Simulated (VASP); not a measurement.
## SrHfO3: what moves the LDA gap besides the functional

Aim: test what besides the functional moves the gap of SrHfO3. The starting structure is a measured crystal structure from the Crystallography Open Database. Cell and atoms stay as given unless a step says otherwise.

Main program and level: VASP 6.6.1; Kohn-Sham DFT with plane waves and PAW; LDA.

## 1. The starting structure

Symmetry: Pm-3m, No. 221, cubic system. Conventional cell: a = 4.114 Å, b = 4.114 Å, c = 4.114 Å, α = 90.00°, β = 90.00°, γ = 90.00°. Nearest to Hf lie 6 O at 2.06 Å. Nearest to Sr lie 12 O at 2.91 Å. Nearest to O lie 2 Hf at 2.06 Å and 4 Sr at 2.91 Å. Farther neighbours and most contacts between anions are not listed.

Coordinates:

```xyz
5
Lattice="4.1138 0.0000 0.0000 0.0000 4.1138 0.0000 0.0000 0.0000 4.1138" Properties=species:S:1:pos:R:3 pbc="T T T"
Hf    0.0000    0.0000    0.0000
Sr    2.0569    2.0569    2.0569
O     0.0000    0.0000    2.0569
O     0.0000    2.0569    0.0000
O     2.0569    0.0000    0.0000
```

## 2. Reference bands

File INCAR:

```
SYSTEM = SrHfO3
PREC = Accurate
ENCUT = 460
EDIFF = 1E-06
NELM = 100
ISMEAR = 0
SIGMA = 0.03
LREAL = .FALSE.
ALGO = Normal
GGA = CA
NBANDS = 34
LASPH = .TRUE.
LORBIT = 11
LWAVE = .FALSE.
LCHARG = .FALSE.
KPAR = 8
```

File POSCAR:

```
SrHfO3
1.0
    4.1138000000      0.0000000000      0.0000000000
    0.0000000000      4.1138000000      0.0000000000
    0.0000000000      0.0000000000      4.1138000000
Hf Sr O
1 1 3
Direct
    0.0000000000      0.0000000000      0.0000000000
    0.5000000000      0.5000000000      0.5000000000
    0.0000000000      0.0000000000      0.5000000000
    0.0000000000      0.5000000000      0.0000000000
    0.5000000000      0.0000000000      0.0000000000
```

File KPOINTS:

```
Automatic mesh
0
Gamma
6 6 6
0 0 0
```

File KPOINTS_OPT:

```
Line mode
8
Line-mode
Reciprocal
  0.00000000   0.00000000   0.00000000 GAMMA
  0.00000000   0.50000000   0.00000000 X

  0.00000000   0.50000000   0.00000000 X
  0.50000000   0.50000000   0.00000000 M

  0.50000000   0.50000000   0.00000000 M
  0.00000000   0.00000000   0.00000000 GAMMA

  0.00000000   0.00000000   0.00000000 GAMMA
  0.50000000   0.50000000   0.50000000 R

  0.50000000   0.50000000   0.50000000 R
  0.00000000   0.50000000   0.00000000 X

  0.50000000   0.50000000   0.00000000 M
  0.50000000   0.50000000   0.50000000 R
```

The projector-augmented-wave data sets are Hf_pv, Sr_sv and O (LDA family, release 64).

On the command line:

```
mpirun -np 8 vasp_std
```

Log:

```text
[banner, memory and clock lines left out]
running    8 mpi-ranks, on    1 nodes
 distrk:  each k-point on    1 cores,    8 groups
 distr:  one band on    1 cores,    1 groups

 POSCAR found type information on POSCAR HfSrO
 POSCAR found :  3 types and       5 ions
|                                                                             |
|           W    W    AA    RRRRR   N    N  II  N    N   GGGG   !!!           |
|           W    W   A  A   R    R  NN   N  II  NN   N  G    G  !!!           |
|           W    W  A    A  R    R  N N  N  II  N N  N  G       !!!           |
|           W WW W  AAAAAA  RRRRR   N  N N  II  N  N N  G  GGG   !            |
|           WW  WW  A    A  R   R   N   NN  II  N   NN  G    G                |
|           W    W  A    A  R    R  N    N  II  N    N   GGGG   !!!           |
|                                                                             |
|     For optimal performance we recommend to set                             |
|       NCORE = 2 up to number-of-cores-per-socket                            |
|     NCORE specifies how many cores store one orbital (NPAR=cpu/NCORE).      |
|     This setting can greatly improve the performance of VASP for DFT.       |
|     The default, NCORE=1 might be grossly inefficient on modern             |
|     multi-core architectures or massively parallel machines. Do your        |
|     Unfortunately you need to use the default for GW and RPA                |
|     calculations (for HF NCORE is supported but not extensively tested      |
|     yet).                                                                   |
|                                                                             |

 LDA part: xc-table for (Slater(with rela. corr.)+CA(PZ))
 , standard interpolation
 POSCAR, INCAR and KPOINTS ok, starting setup
 FFT: planning ... GRIDC
 FFT: planning ... GRID_SOFT
 FFT: planning ... GRID
 WAVECAR not read
 entering main loop
       N       E                     dE             d eps       ncg     rms          rms(c)
DAV:   1     0.184432743458E+03    0.18443E+03   -0.18497E+04  1360   0.989E+02
DAV:   2    -0.420809707844E+02   -0.22651E+03   -0.21707E+03  1654   0.271E+02
DAV:   3    -0.535597370550E+02   -0.11479E+02   -0.11368E+02  1896   0.529E+01
DAV:   4    -0.538948804090E+02   -0.33514E+00   -0.33470E+00  1910   0.603E+00
DAV:   5    -0.538974973068E+02   -0.26169E-02   -0.26165E-02  1692   0.541E-01    0.676E+01
DAV:   6    -0.475210598572E+02    0.63764E+01   -0.18385E+01  1402   0.239E+01    0.558E+01
DAV:   7    -0.472534572479E+02    0.26760E+00   -0.14253E+00  1626   0.655E+00    0.340E+01
DAV:   8    -0.471811747395E+02    0.72283E-01   -0.22337E-01  1712   0.342E+00    0.885E+00
DAV:   9    -0.471657947256E+02    0.15380E-01   -0.45391E-02  1586   0.124E+00    0.264E+00
DAV:  10    -0.471654770694E+02    0.31766E-03   -0.27543E-03  1854   0.286E-01    0.370E-01
DAV:  11    -0.471654667716E+02    0.10298E-04   -0.22192E-04  1634   0.803E-02    0.754E-02
DAV:  12    -0.471654612918E+02    0.54799E-05   -0.21012E-05  2140   0.295E-02    0.871E-02
DAV:  13    -0.471654610358E+02    0.25597E-06   -0.44188E-06  1658   0.119E-02
   1 F= -.47165461E+02 E0= -.47165461E+02  d E =-.157328E-19
 Start KPOINTS_OPT (optional k-point list driver)
k-point batch [1-20\48]
       N       E                     dE             ncg
DAV:   1    -0.297695155187E+04   -0.17981E+05     1360
DAV:   2    -0.724434030161E+04   -0.42674E+04     1658
DAV:   3    -0.747886846853E+04   -0.23453E+03     1992
DAV:   4    -0.748443748417E+04   -0.55690E+01     1826
DAV:   5    -0.748452683230E+04   -0.89348E-01     1720
DAV:   6    -0.748453049428E+04   -0.36620E-02     1804
DAV:   7    -0.748453061337E+04   -0.11908E-03     1668
DAV:   8    -0.748453061879E+04   -0.54290E-05     1240
DAV:   9    -0.748453061903E+04   -0.23430E-06     1186
[...]
k-point batch [41-48\48]
       N       E                     dE             ncg
DAV:   1     0.122673867146E+05   -0.11509E+05      544
DAV:   2     0.105233563683E+05   -0.17440E+04      656
DAV:   3     0.104299925236E+05   -0.93364E+02      804
DAV:   4     0.104281362447E+05   -0.18563E+01      696
DAV:   5     0.104280991299E+05   -0.37115E-01      708
DAV:   6     0.104280982687E+05   -0.86121E-03      702
DAV:   7     0.104280982385E+05   -0.30164E-04      690
DAV:   8     0.104280982373E+05   -0.11499E-05      528
DAV:   9     0.104280982373E+05   -0.41160E-07      478
```

Run time: 7.4 s. Hardware: 8 MPI ranks of Intel Xeon 6975P-C (Granite Rapids), shared host; peak memory 1.6 GiB; 53 s of CPU time.

Lines that name or quote the potential files are left out of all logs, and their timing lines are given in words.

From OUTCAR (step 2):

```text
ion  position               nearest neighbor table
   1  0.000  0.000  0.000-   3 2.06   4 2.06   5 2.06   3 2.06   4 2.06   5 2.06   2 3.56   2 3.56
                             2 3.56   2 3.56   2 3.56   2 3.56   2 3.56   2 3.56
   2  0.500  0.500  0.500-   3 2.91   4 2.91   5 2.91   4 2.91   5 2.91   3 2.91   5 2.91   5 2.91
                             3 2.91   4 2.91   4 2.91   3 2.91   1 3.56   1 3.56   1 3.56   1 3.56
   3  0.000  0.000  0.500-   1 2.06   1 2.06   2 2.91   2 2.91   2 2.91   2 2.91
   4  0.000  0.500  0.000-   1 2.06   1 2.06   2 2.91   2 2.91   2 2.91   2 2.91
   5  0.500  0.000  0.000-   1 2.06   1 2.06   2 2.91   2 2.91   2 2.91   2 2.91

  LATTYP: Found a simple cubic cell.
 ALAT       =     4.1138000000

 Subroutine GETGRP returns: Found 48 space group operations
 (whereof 48 operations were pure point group operations)

The static configuration has the point symmetry O_h .

 Found     20 irreducible k-points:

   k-points           NKPTS =     20   k-points in BZ     NKDIM =     20   number of bands    NBANDS=     34

   dimension x,y,z NGX =    30 NGY =   30 NGZ =   30
   dimension x,y,z NGXF=    60 NGYF=   60 NGZF=   60

   ENCUT  =  460.0 eV  33.81 Ry    5.81 a.u.   7.19  7.19  7.19*2*pi/ulx,y,z

   NELECT =      38.0000    total number of electrons

 k-points in reciprocal lattice and weights: Automatic mesh
   0.00000000  0.00000000  0.00000000       0.005
   0.16666667  0.00000000  0.00000000       0.028
   0.33333333  0.00000000  0.00000000       0.028
   0.50000000  0.00000000  0.00000000       0.014
   0.16666667  0.16666667  0.00000000       0.056
   0.33333333  0.16666667  0.00000000       0.111
   0.50000000  0.16666667  0.00000000       0.056
   0.33333333  0.33333333  0.00000000       0.056
   0.50000000  0.33333333  0.00000000       0.056
[...]
0.50000000  0.50000000  0.33333333       0.028
   0.50000000  0.50000000  0.50000000       0.005

 average (electrostatic) potential at core
       1 -38.0865       2 -36.7333       3 -71.9556       4 -71.9556       5 -71.9556

 E-fermi :   2.3644

 k-point     1 :       0.0000    0.0000    0.0000
  band No.  band energies     occupation
    ...
     15       1.1600      2.00000
     16       1.1600      2.00000
     17       1.8822      2.00000
     18       1.8822      2.00000
     19       1.8822      2.00000
     20       5.7683      0.00000
     21       5.7683      0.00000
     22       5.7683      0.00000
     23       6.6610      0.00000
     24       7.0515      0.00000
    ...

 k-point     2 :       0.1667    0.0000    0.0000
  band No.  band energies     occupation
    ...
     15       0.8865      2.00000
     16       0.9641      2.00000
     17       1.0807      2.00000
     18       1.8022      2.00000
     19       1.8022      2.00000
     20       5.8866      0.00000
     21       6.4283      0.00000
     22       6.4283      0.00000
     23       7.2294      0.00000
     24       7.4530      0.00000
    ...

 k-point     3 :       0.3333    0.0000    0.0000
  band No.  band energies     occupation
    ...
     15       0.3984      2.00000
     16       0.3984      2.00000
     17       0.6215      2.00000
     18       1.7163      2.00000
     19       1.7163      2.00000
     20       6.1666      0.00000
     21       7.7904      0.00000
     22       7.7904      0.00000
     23       8.0970      0.00000
     24       8.2824      0.00000
    ...

  Total       -3.1472790     -3.1472790     -3.1472790      0.0000000     -0.0000000      0.0000000
  in kB      -72.4296362    -72.4296362    -72.4296362      0.0000000     -0.0000000      0.0000000
  external PRESSURE =     -72.4296362 kB  Pullay stress =       0.0000000 kB

  energy-cutoff  :      460.00
  volume of cell :       69.62
      direct lattice vectors                 reciprocal lattice vectors
     4.113800000  0.000000000  0.000000000     0.243084253  0.000000000  0.000000000
     0.000000000  4.113800000  0.000000000     0.000000000  0.243084253  0.000000000
     0.000000000  0.000000000  4.113800000     0.000000000  0.000000000  0.243084253

 POSITION                                       TOTAL-FORCE (eV/Angst)
 -----------------------------------------------------------------------------------
      0.00000      0.00000      0.00000         0.000000      0.000000      0.000000
      2.05690      2.05690      2.05690         0.000000      0.000000      0.000000
      0.00000      0.00000      2.05690         0.000000      0.000000      0.000000
      0.00000      2.05690      0.00000         0.000000      0.000000      0.000000
      2.05690      0.00000      0.00000         0.000000      0.000000      0.000000
 -----------------------------------------------------------------------------------
    total drift:                                0.000000     -0.000000      0.000000

  FREE ENERGIE OF THE ION-ELECTRON SYSTEM (eV)
  ---------------------------------------------------
  free  energy   TOTEN  =       -47.1654610358 eV

  energy  without entropy=      -47.1654610358  energy(sigma->0) =      -47.16546104

 total charge
# of ion       s       p       d       tot
------------------------------------------
    1        0.356   6.797   1.605   8.758
    2        1.993   5.757   0.165   7.916
    3        1.555   3.485   0.000   5.040
    4        1.555   3.485   0.000   5.040
    5        1.555   3.485   0.000   5.040
--------------------------------------------------
tot          7.014  23.009   1.770  31.794

[... 3 further parts left out ...]
```

Spin-orbit coupling is off here; with elements this heavy it can split and shift levels by tenths of an eV. At this level the cell is under a tension of 7.2 GPa, so at these settings it is away from equilibrium.

The reference gap is 3.587 eV.

## 3. Bands with cell and atoms relaxed by LDA

Against step 2 the input has another starting structure. The cell comes from a relaxation at this level, not shown (67.00 Å³).

INCAR is that of step 2.

POSCAR: that of step 2 with these lines changed.

```diff
@@ -2,5 +2,5 @@
 1.0
-    4.1138000000      0.0000000000      0.0000000000
-    0.0000000000      4.1138000000      0.0000000000
-    0.0000000000      0.0000000000      4.1138000000
+    4.0615759203      0.0000000000      0.0000000000
+    0.0000000000      4.0615759203      0.0000000000
+    0.0000000000      0.0000000000      4.0615759203
 Hf Sr O
```

KPOINTS is that of step 2.

KPOINTS_OPT is that of step 2.

On the command line:

```
mpirun -np 8 vasp_std
```

Log:

```text
[banner, memory and clock lines left out]
running    8 mpi-ranks, on    1 nodes
[...]
[... a notice as in an earlier step ...]

 LDA part: xc-table for (Slater(with rela. corr.)+CA(PZ))
 , standard interpolation
 POSCAR, INCAR and KPOINTS ok, starting setup
[...]
entering main loop
       N       E                     dE             d eps       ncg     rms          rms(c)
DAV:   1     0.180380167812E+03    0.18038E+03   -0.18562E+04  1360   0.994E+02
DAV:   2    -0.427246513222E+02   -0.22310E+03   -0.21526E+03  1626   0.273E+02
DAV:   3    -0.536393159145E+02   -0.10915E+02   -0.10814E+02  1966   0.521E+01
DAV:   4    -0.538879626677E+02   -0.24865E+00   -0.24833E+00  1808   0.562E+00
[...]
DAV:  11    -0.472181973469E+02    0.57705E-06   -0.20887E-04  1652   0.760E-02    0.954E-02
DAV:  12    -0.472181926187E+02    0.47283E-05   -0.17647E-05  2086   0.262E-02    0.675E-02
DAV:  13    -0.472181926397E+02   -0.21075E-07   -0.38148E-06  1650   0.102E-02
   1 F= -.47218193E+02 E0= -.47218193E+02  d E =-.977223E-30
 Start KPOINTS_OPT (optional k-point list driver)
k-point batch [1-20\48]
       N       E                     dE             ncg
DAV:   1    -0.291886702981E+04   -0.18317E+05     1368
DAV:   2    -0.705937961800E+04   -0.41405E+04     1626
DAV:   3    -0.727896620345E+04   -0.21959E+03     2000
DAV:   4    -0.728436725014E+04   -0.54010E+01     1900
DAV:   5    -0.728444026314E+04   -0.73013E-01     1754
DAV:   6    -0.728444248483E+04   -0.22217E-02     1752
DAV:   7    -0.728444254389E+04   -0.59059E-04     1658
DAV:   8    -0.728444254625E+04   -0.23638E-05     1192
DAV:   9    -0.728444254635E+04   -0.10032E-06     1182
[...]
k-point batch [41-48\48]
       N       E                     dE             ncg
DAV:   1     0.128094811130E+05   -0.11478E+05      544
DAV:   2     0.110524794536E+05   -0.17570E+04      654
DAV:   3     0.109627640918E+05   -0.89715E+02      792
DAV:   4     0.109609219180E+05   -0.18422E+01      712
DAV:   5     0.109608941958E+05   -0.27722E-01      720
DAV:   6     0.109608933147E+05   -0.88108E-03      678
DAV:   7     0.109608932846E+05   -0.30037E-04      688
DAV:   8     0.109608932835E+05   -0.10970E-05      494
DAV:   9     0.109608932835E+05   -0.35612E-07      496
```

Elapsed: 5.6 s, on 8 MPI ranks; peak memory 1.5 GiB; 40 s of CPU time.

OUTCAR, selected parts (step 3):

```text
  Total       -0.2487311     -0.2487311     -0.2487311     -0.0000000      0.0000000      0.0000000
  in kB       -5.9478092     -5.9478092     -5.9478092     -0.0000000      0.0000000      0.0000000
  external PRESSURE =      -5.9478092 kB  Pullay stress =       0.0000000 kB

 POSITION                                       TOTAL-FORCE (eV/Angst)
 -----------------------------------------------------------------------------------
      0.00000      0.00000      0.00000         0.000000      0.000000      0.000000
      2.03079      2.03079      2.03079         0.000000      0.000000      0.000000
      0.00000      0.00000      2.03079         0.000000      0.000000      0.000000
      0.00000      2.03079      0.00000         0.000000      0.000000      0.000000
      2.03079      0.00000      0.00000         0.000000      0.000000      0.000000
 -----------------------------------------------------------------------------------
    total drift:                                0.000000      0.000000     -0.000000

  FREE ENERGIE OF THE ION-ELECTRON SYSTEM (eV)
  ---------------------------------------------------
  free  energy   TOTEN  =       -47.2181926397 eV

  energy  without entropy=      -47.2181926397  energy(sigma->0) =      -47.21819264

[... 1 part as in an earlier step ...]

[... 2 further parts left out ...]
[key lines of the parts left out:]
E-fermi :   2.6556
```

With cell and atoms relaxed by LDA the gap is 3.651 eV, +0.064 eV from the reference.

## 4. Bands with an 8×8×8 mesh

Against step 2 the input has an 8×8×8 mesh.

INCAR is that of step 3.

POSCAR: that of step 3 with these lines changed.

```diff
@@ -2,5 +2,5 @@
 1.0
-    4.0615759203      0.0000000000      0.0000000000
-    0.0000000000      4.0615759203      0.0000000000
-    0.0000000000      0.0000000000      4.0615759203
+    4.1138000000      0.0000000000      0.0000000000
+    0.0000000000      4.1138000000      0.0000000000
+    0.0000000000      0.0000000000      4.1138000000
 Hf Sr O
```

File KPOINTS:

```
Automatic mesh
0
Gamma
8 8 8
0 0 0
```

KPOINTS_OPT is that of step 3.

On the command line:

```
mpirun -np 8 vasp_std
```

Log:

```text
[... set-up lines as in an earlier step ...]
 entering main loop
       N       E                     dE             d eps       ncg     rms          rms(c)
DAV:   1     0.180254788017E+03    0.18025E+03   -0.18456E+04  2380   0.986E+02
DAV:   2    -0.424835285744E+02   -0.22274E+03   -0.21426E+03  2866   0.272E+02
DAV:   3    -0.536262142307E+02   -0.11143E+02   -0.11047E+02  3460   0.524E+01
DAV:   4    -0.538945179910E+02   -0.26830E+00   -0.26797E+00  3158   0.560E+00
[...]
DAV:  11    -0.471656122566E+02    0.73276E-05   -0.22602E-04  2880   0.805E-02    0.105E-01
DAV:  12    -0.471656061687E+02    0.60878E-05   -0.21687E-05  3774   0.304E-02    0.954E-02
DAV:  13    -0.471656058816E+02    0.28713E-06   -0.48595E-06  2934   0.126E-02
   1 F= -.47165606E+02 E0= -.47165606E+02  d E =-.656864E-20
 Start KPOINTS_OPT (optional k-point list driver)
k-point batch [1-35\48]
       N       E                     dE             ncg
DAV:   1    -0.525689779058E+04   -0.31582E+05     2380
DAV:   2    -0.126821582567E+05   -0.74253E+04     2870
DAV:   3    -0.130828054243E+05   -0.40065E+03     3410
DAV:   4    -0.130912916034E+05   -0.84862E+01     3190
DAV:   5    -0.130914239475E+05   -0.13234E+00     3006
DAV:   6    -0.130914283232E+05   -0.43757E-02     3228
DAV:   7    -0.130914284213E+05   -0.98053E-04     2836
DAV:   8    -0.130914284255E+05   -0.42012E-05     2094
DAV:   9    -0.130914284257E+05   -0.20340E-06     2084
k-point batch [36-48\48]
       N       E                     dE             ncg
DAV:   1     0.172665920753E+05   -0.17085E+05      884
DAV:   2     0.144402317576E+05   -0.28264E+04     1054
DAV:   3     0.142889993279E+05   -0.15123E+03     1346
DAV:   4     0.142861990118E+05   -0.28003E+01     1146
DAV:   5     0.142861567451E+05   -0.42267E-01     1160
DAV:   6     0.142861558567E+05   -0.88845E-03     1078
DAV:   7     0.142861558269E+05   -0.29732E-04     1160
DAV:   8     0.142861558259E+05   -0.10489E-05      798
DAV:   9     0.142861558258E+05   -0.41591E-07      808
```

Run time: 8.2 s. Hardware: 8 MPI ranks; peak memory 1.8 GiB.

Parts of OUTCAR (step 4):

```text
  Total       -3.1484801     -3.1484801     -3.1484801      0.0000000     -0.0000000     -0.0000000
  in kB      -72.4572782    -72.4572782    -72.4572782      0.0000000     -0.0000000     -0.0000000
  external PRESSURE =     -72.4572782 kB  Pullay stress =       0.0000000 kB

  FREE ENERGIE OF THE ION-ELECTRON SYSTEM (eV)
  ---------------------------------------------------
  free  energy   TOTEN  =       -47.1656058816 eV

  energy  without entropy=      -47.1656058816  energy(sigma->0) =      -47.16560588

[... 2 parts as in an earlier step ...]

[... 2 further parts left out ...]
[key lines of the parts left out:]
E-fermi :   2.3644
```

With an 8×8×8 mesh the gap is 3.587 eV, +0.000 eV from the reference.

## 5. All runs side by side

```csv
run,gap (eV),change (eV),core minutes
reference,3.587,-,0.987
cell and atoms relaxed by LDA,3.651,0.064,0.747
an 8×8×8 mesh,3.587,0.0,1.09
```

Core minutes are wall time times ranks of the run shown, on a shared host.

## 6. Summary of results

- reference gap: 3.587 eV
- gap with cell and atoms relaxed by LDA: 3.651 eV
- gap with an 8×8×8 mesh: 3.587 eV

What this shows: Among the runs that read a gap along the path, the one with cell and atoms relaxed by LDA moves it most, by +0.064 eV. On finer settings it changes by +0.000 eV with an 8×8×8 mesh. The functional's own error isn't tested here. Further runs on this material are not shown.

[Lines on the potential files, build, host, timing and source positions are cut from VASP's logs without a mark.]

[Logs are printed without paths, hosts, clocks, repeated set-up lines and the standing remarks that a program may print on its own settings, such as how far it seeks lower states.]

[Hosts, paths, dates, database ids (printed as entryN), source tags and the programs' standing remarks are cut or masked in the printed files.]
